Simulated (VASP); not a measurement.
# TaRe (Cmmm) in VASP: notebook

The runs below take TaRe through single point, with PBEsol.

All numbers are computed with VASP 6.6.1; they aren't measurements. Logs are shortened: lines on timing, memory, paths and dates and some standing lists are left out, and cuts for length are marked.

### 1 The cell of the first run

Symmetry: Cmmm, No. 65, orthorhombic system. Conventional cell: a = 3.193 Å, b = 4.579 Å, c = 4.444 Å, α = 90.00°, β = 90.00°, γ = 90.00°. Ta (site symmetry mmm) has 8 Re at 2.74 to 3.19 Å and 6 Ta at 2.79 to 3.19 Å within 3.6 Å. Within 3.6 Å of Re (site symmetry mmm) lie 8 Ta at 2.74 to 3.19 Å and 6 Re at 2.79 to 3.19 Å.

### 2 Single point, PBEsol

The input, INCAR:

```
PREC = Accurate ; ENCUT = 520
EDIFF = 1E-6 ; ISMEAR = 0
SIGMA = 0.1 ; LREAL = False
LASPH = True ; NELM = 100
ALGO = Fast ; ISIF = 2
LWAVE = False ; LCHARG = True
GGA = PS ; LELF = True
LVHAR = True ; NBANDS = 16
```

The input, KPOINTS:

```
regular mesh
0
Gamma
  6 6 4
```

The input, POSCAR:

```
TaRe
1.0
    1.5963327900     -2.2893158474      0.0000000000
    1.5963327900      2.2893158474      0.0000000000
    0.0000000000      0.0000000000      4.4440933868
Ta Re
1 1
Direct
    0.5000000000      0.5000000000      0.5000000000
    0.0000000000      0.0000000000      0.0000000000
```

Potentials or basis: VASP PAW PBE potentials, release 64 (Ta_pv, Re).

Started as:

```console
cat potpaw_PBE.64/Ta_pv/POTCAR potpaw_PBE.64/Re/POTCAR > POTCAR
mpirun -np 1 vasp_std > vasp.out
```

OUTCAR:

```text
PREC = Accurate
   ENCUT = 520
   EDIFF = 1E-6
   ISMEAR = 0
   LREAL = False
   LASPH = True
   NELM = 100
   ISIF = 2
   GGA = PS

 ion  position               nearest neighbor table
   1  0.500  0.500  0.500-   2 2.74   2 2.74   2 2.74   2 2.74   2 3.19   2 3.19   2 3.19   2 3.19

   2  0.000  0.000  0.000-   1 2.74   1 2.74   1 2.74   1 2.74   1 3.19   1 3.19   1 3.19   1 3.19

  LATTYP: Found a base centered orthorhombic cell.
 ALAT       =     3.1926655800
 B/A-ratio  =     1.4341093923
 C/A-ratio  =     1.3919695864

  Lattice vectors:

 A1 = (   1.5963327900,  -2.2893158474,   0.0000000000)
 A2 = (   1.5963327900,   2.2893158474,   0.0000000000)
 A3 = (   0.0000000000,   0.0000000000,   4.4440933868)

Analysis of symmetry for initial positions (statically):
=====================================================================
 Subroutine PRICEL returns:
 Original cell was already a primitive cell.

 Routine SETGRP: Setting up the symmetry group for a
 base centered orthorhombic supercell.

 Subroutine GETGRP returns: Found  8 space group operations
 (whereof  8 operations were pure point group operations)
 out of a pool of  8 trial point group operations.

The static configuration has the point symmetry D_2h.

Analysis of symmetry for dynamics (positions and initial velocities):
=====================================================================
 Subroutine PRICEL returns:
 Original cell was already a primitive cell.

 Routine SETGRP: Setting up the symmetry group for a
 base centered orthorhombic supercell.

 Subroutine GETGRP returns: Found  8 space group operations
 (whereof  8 operations were pure point group operations)
 out of a pool of  8 trial point group operations.

The dynamic configuration has the point symmetry D_2h.

 Subroutine INISYM returns: Found  8 space group operations
 (whereof  8 operations are pure point group operations),
 and found     1 'primitive' translations

----------------------------------------------------------------------------------------

                                     Primitive cell

  volume of cell :      32.4820

  direct lattice vectors                    reciprocal lattice vectors
     1.596332790 -2.289315847  0.000000000     0.313217897 -0.218405862  0.000000000
     1.596332790  2.289315847  0.000000000     0.313217897  0.218405862  0.000000000
     0.000000000  0.000000000  4.444093387     0.000000000  0.000000000  0.225017774

  length of vectors
     2.790921967  2.790921967  4.444093387     0.381846267  0.381846267  0.225017774

  position of ions in fractional coordinates (direct lattice)
     0.500000000  0.500000000  0.500000000
     0.000000000  0.000000000  0.000000000

  ion indices of the primitive-cell ions
   primitive index   ion index
                 1           1
                 2           2

----------------------------------------------------------------------------------------

 KPOINTS: regular mesh

Automatic generation of k-mesh.
 Grid dimensions read from file:
 generate k-points for:    6    6    4

 Generating k-lattice:

  Cartesian coordinates                     Fractional coordinates (reciprocal lattice)
     0.052202983 -0.036400977  0.000000000     0.166666667 -0.000000000  0.000000000
     0.052202983  0.036400977  0.000000000    -0.000000000  0.166666667  0.000000000
     0.000000000  0.000000000  0.056254443     0.000000000  0.000000000  0.250000000

  Length of vectors
     0.063641044  0.063641044  0.056254443

  Shift w.r.t. Gamma in fractional coordinates (k-lattice)
     0.000000000  0.000000000  0.000000000

 Subroutine IBZKPT returns following result:
 ===========================================

 Found     39 irreducible k-points:

 Following reciprocal coordinates:
            Coordinates               Weight
  0.000000  0.000000  0.000000      1.000000
  0.166667  0.000000  0.000000      4.000000
  0.333333  0.000000  0.000000      4.000000
  0.500000  0.000000  0.000000      2.000000
  0.166667  0.166667  0.000000      2.000000
  0.333333  0.166667  0.000000      4.000000
[... 16 lines left out ...]
  0.333333  0.333333  0.250000      4.000000
  0.500000  0.333333  0.250000      8.000000
 [... further k-points ...]
   k-points           NKPTS =     39   k-points in BZ     NKDIM =     39   number of bands    NBANDS=     16
   number of dos      NEDOS =    301   number of ions     NIONS =      2
   total plane-waves  NPLWV =  20736
   dimension x,y,z NGX =    24 NGY =   24 NGZ =   36
   dimension x,y,z NGXF=    48 NGYF=   48 NGZF=   72
   ions per type =               1   1
   NGX,Y,Z   is equivalent  to a cutoff of  14.30, 14.30, 13.47 a.u.
   NGXF,Y,Z  is equivalent  to a cutoff of  28.59, 28.59, 26.93 a.u.
 SYSTEM =  unknown system
   PREC   = accura    normal or accurate (medium, high low for compatibility)
   ISTART =      0    job   : 0-new  1-cont  2-samecut
   ICHARG =      2    charge: 1-file 2-atom 10-const
   ISPIN  =      1    spin polarized calculation?
   LNONCOLLINEAR =      F non collinear calculations
   LSORBIT =      F    spin-orbit coupling
   LASPH  =      T    aspherical Exc in radial PAW
   ENCUT  =  520.0 eV  38.22 Ry    6.18 a.u.   5.19  5.19  8.26*2*pi/ulx,y,z
   NELM   =    100;   NELMIN=  2; NELMDL= -5     # of ELM steps
   EDIFF  = 0.1E-05   stopping-criterion for ELM
   LREAL  =      F    real-space projection
[... 7 lines left out ...]
   TEBEG  =    0.0;   TEEND  =   0.0 temperature during run
   PSTRESS=    0.0 pullay stress
   NELECT =      18.0000    total number of electrons
   NUPDOWN=      -1.0000    fix difference up-down
   EMIN   =  10.00;   EMAX   =-10.00  energy-range for DOS
   EFERMI =   0.00;   METHOD = LEGACY
   ISMEAR =     0;   SIGMA  =   0.10  broadening in eV -4-tet -1-fermi 0-gaus
   EFERMI_NEDOS =   21; number of points for ismear=-14 and -15
   IALGO  =     68    algorithm
   IMIX   =      4    mixing-type and parameters
     AMIX     =   0.40;   BMIX     =  1.00
     AMIX_MAG =   1.60;   BMIX_MAG =  1.00
  volume/ion in A,a.u.               =      16.24       109.60
  Fermi-wavevector in a.u.,A,eV,Ry     =   1.344678  2.541073 24.601487  1.808158
  Thomas-Fermi vector in A             =   2.472652
   LORBIT       =      0    0 simple, 1 ext, 2 COOP (PROOUT), +10 PAW based schemes
   GGA     = PS    functional components
   LHFCALC =     F    Hartree Fock is set to
   AEXX    =    0.0000 exact exchange contribution
   IVDW    =     0    specifies the selected vdW correction
   LEPSILON=     F    determine dielectric tensor
   LRPA    =     F    only Hartree local field effects (RPA)
 non-spin polarized calculation
 RMM-DIIS sequential band-by-band and
 Gauss-broadening in eV      SIGMA  =   0.10
  energy-cutoff  :      520.00
  volume of cell :       32.48
 maximum number of plane-waves:       886
 NGX is ok and might be reduce to    24
   NGX = 11   NGY = 11   NGZ = 17

 number of electron      18.0000000 magnetization

 Free energy of the ion-electron system (eV)
  ---------------------------------------------------
  ext. energy  EPLUGINS =         0.00000000
  ---------------------------------------------------
  free energy    TOTEN  =       -26.31156466 eV

  energy without entropy =      -26.30292074  energy(sigma->0) =      -26.30724270

 E-fermi :   7.0763     XC(G=0): -13.2782

 val. band max:        7.0294191229   @ k =  -0.1667   0.1667   0.2500
 cond. band min:       7.0777226519   @ k =  -0.3333   0.3333   0.5000
 fundamental gap:      0.0483035290
 Fermi energy:         7.0762997491

 k-point     1 :       0.0000    0.0000    0.0000
  band No.  band energies     occupation
      1     -27.2561      2.00000
      2     -26.6943      2.00000
      3     -26.5007      2.00000
      4      -2.4336      2.00000
      5       0.9737      2.00000
      6       3.3883      2.00000
[... 8 lines left out ...]
     15      13.6047      0.00000
     16      18.6731      0.00000

 k-point     2 :       0.1667    0.0000    0.0000
  band No.  band energies     occupation
      1     -27.2288      2.00000
      2     -26.9164      2.00000
      3     -26.5862      2.00000
      4      -1.5046      2.00000
      5       1.8108      2.00000
      6       3.5361      2.00000
[... 8 lines left out ...]
     15      15.0223      0.00000
     16      17.0150      0.00000

 k-point     3 :       0.3333    0.0000    0.0000
  band No.  band energies     occupation
      1     -27.4487      2.00000
      2     -27.1736      2.00000
      3     -26.6346      2.00000
      4       0.6403      2.00000
      5       2.7646      2.00000
      6       4.0823      2.00000
[... 8 lines left out ...]
     15      15.1192      0.00000
     16      18.3530      0.00000

 k-point     4 :       0.5000    0.0000    0.0000
  band No.  band energies     occupation
      1     -27.7070      2.00000
      2     -27.1457      2.00000
      3     -26.6515      2.00000
      4       1.8374      2.00000
      5       2.8216      2.00000
      6       3.5535      2.00000
[... 8 lines left out ...]
     15      15.1569      0.00000
     16      17.1884      0.00000

 k-point     5 :       0.1667    0.1667    0.0000
  band No.  band energies     occupation
      1     -27.2010      2.00000
      2     -27.0649      2.00000
      3     -26.8142      2.00000
      4      -0.0896      2.00000
      5       3.1233      2.00000
      6       3.3622      2.00000
[... 8 lines left out ...]
     15      14.8636      0.00000
     16      17.0713      0.00000

 k-point     6 :       0.3333    0.1667    0.0000
  band No.  band energies     occupation
      1     -27.4626      2.00000
      2     -27.1452      2.00000
      3     -26.9229      2.00000
      4       1.8944      2.00000
      5       3.3735      2.00000
      6       3.8820      2.00000
[... 8 lines left out ...]
     15      14.2131      0.00000
     16      17.6849      0.00000
[... 267 lines left out ...]
 k-point    21 :      -0.3333    0.1667    0.2500
  band No.  band energies     occupation
      1     -27.3580      2.00000
      2     -27.1555      2.00000
      3     -26.8162      2.00000
      4       0.8441      2.00000
      5       2.7635      2.00000
      6       3.2918      2.00000
[... 8 lines left out ...]
     15      13.5016      0.00000
     16      18.9619      0.00000

 k-point    22 :      -0.1667    0.1667    0.2500
  band No.  band energies     occupation
      1     -27.2211      2.00000
      2     -26.8386      2.00000
      3     -26.8273      2.00000
      4      -0.5729      2.00000
      5       1.9724      2.00000
      6       4.3990      2.00000
[... 8 lines left out ...]
     15      11.5764      0.00000
     16      19.9854      0.00000

 k-point    23 :       0.3333    0.3333    0.2500
  band No.  band energies     occupation
      1     -27.4478      2.00000
      2     -27.3007      2.00000
      3     -27.0831      2.00000
      4       2.6486      2.00000
      5       2.9315      2.00000
      6       2.9558      2.00000
[... 8 lines left out ...]
     15      14.8938      0.00000
     16      17.0963      0.00000

 k-point    24 :       0.5000    0.3333    0.2500
  band No.  band energies     occupation
      1     -27.6474      2.00000
      2     -27.1760      2.00000
      3     -27.0668      2.00000
      4       1.9174      2.00000
      5       2.2539      2.00000
      6       2.6354      2.00000
[... 8 lines left out ...]
     15      15.1462      0.00000
     16      16.7387      0.00000

 [... further k-points ...]
[... 5 lines left out ...]
  --------------------------------------------------------------------------------------
  -------------------------------------------------------------------------------------
  Total       -1.8786399     -0.8158223     -1.0025000     -0.0000000      0.0000000      0.0000000
  in kB      -92.6641598    -40.2405407    -49.4484465     -0.0000000      0.0000000      0.0000000
  external PRESSURE =     -60.7843824 kB  Pullay stress =       0.0000000 kB

 VOLUME and BASIS-vectors are now :
 -----------------------------------------------------------------------------
  energy-cutoff  :      520.00
  volume of cell :       32.48
      direct lattice vectors                 reciprocal lattice vectors
     1.596332790 -2.289315847  0.000000000     0.313217897 -0.218405862  0.000000000
     1.596332790  2.289315847  0.000000000     0.313217897  0.218405862  0.000000000
     0.000000000  0.000000000  4.444093387     0.000000000  0.000000000  0.225017774

 POSITION                                       TOTAL-FORCE (eV/Angst)
 -----------------------------------------------------------------------------------
      1.59633      0.00000      2.22205         0.000000      0.000000      0.000000
      0.00000      0.00000      0.00000         0.000000      0.000000      0.000000
 -----------------------------------------------------------------------------------
    total drift:                                0.000000      0.000000     -0.000000

  FREE ENERGIE OF THE ION-ELECTRON SYSTEM (eV)
  ---------------------------------------------------
  free  energy   TOTEN  =       -26.3115646598 eV

  energy  without entropy=      -26.3029207445  energy(sigma->0) =      -26.30724270
```

It took 21 s on 1 thread of Intel Xeon 6455B, shared host; peak memory 0.17 GiB.

What came out:

```
Free energy            : -26.3116 eV
Pressure               : -6.1 GPa
Band gap on the k mesh : zero (bands 9 and 10 overlap by 2.95 eV)
```

Stress tensor (GPa, compression positive):
```
-9.27  0.00  0.00
 0.00 -4.02  0.00
 0.00  0.00 -4.94
```

Caveat: the k points lie up to 0.40 Å⁻¹ apart, too coarse for converged energies and pressures of a metal; the PAW data sets were made with another functional, which shifts forces and pressure a little; spin-orbit coupling is left out, which moves the levels of the heavy elements.

(Continued in part 2 of 2.)
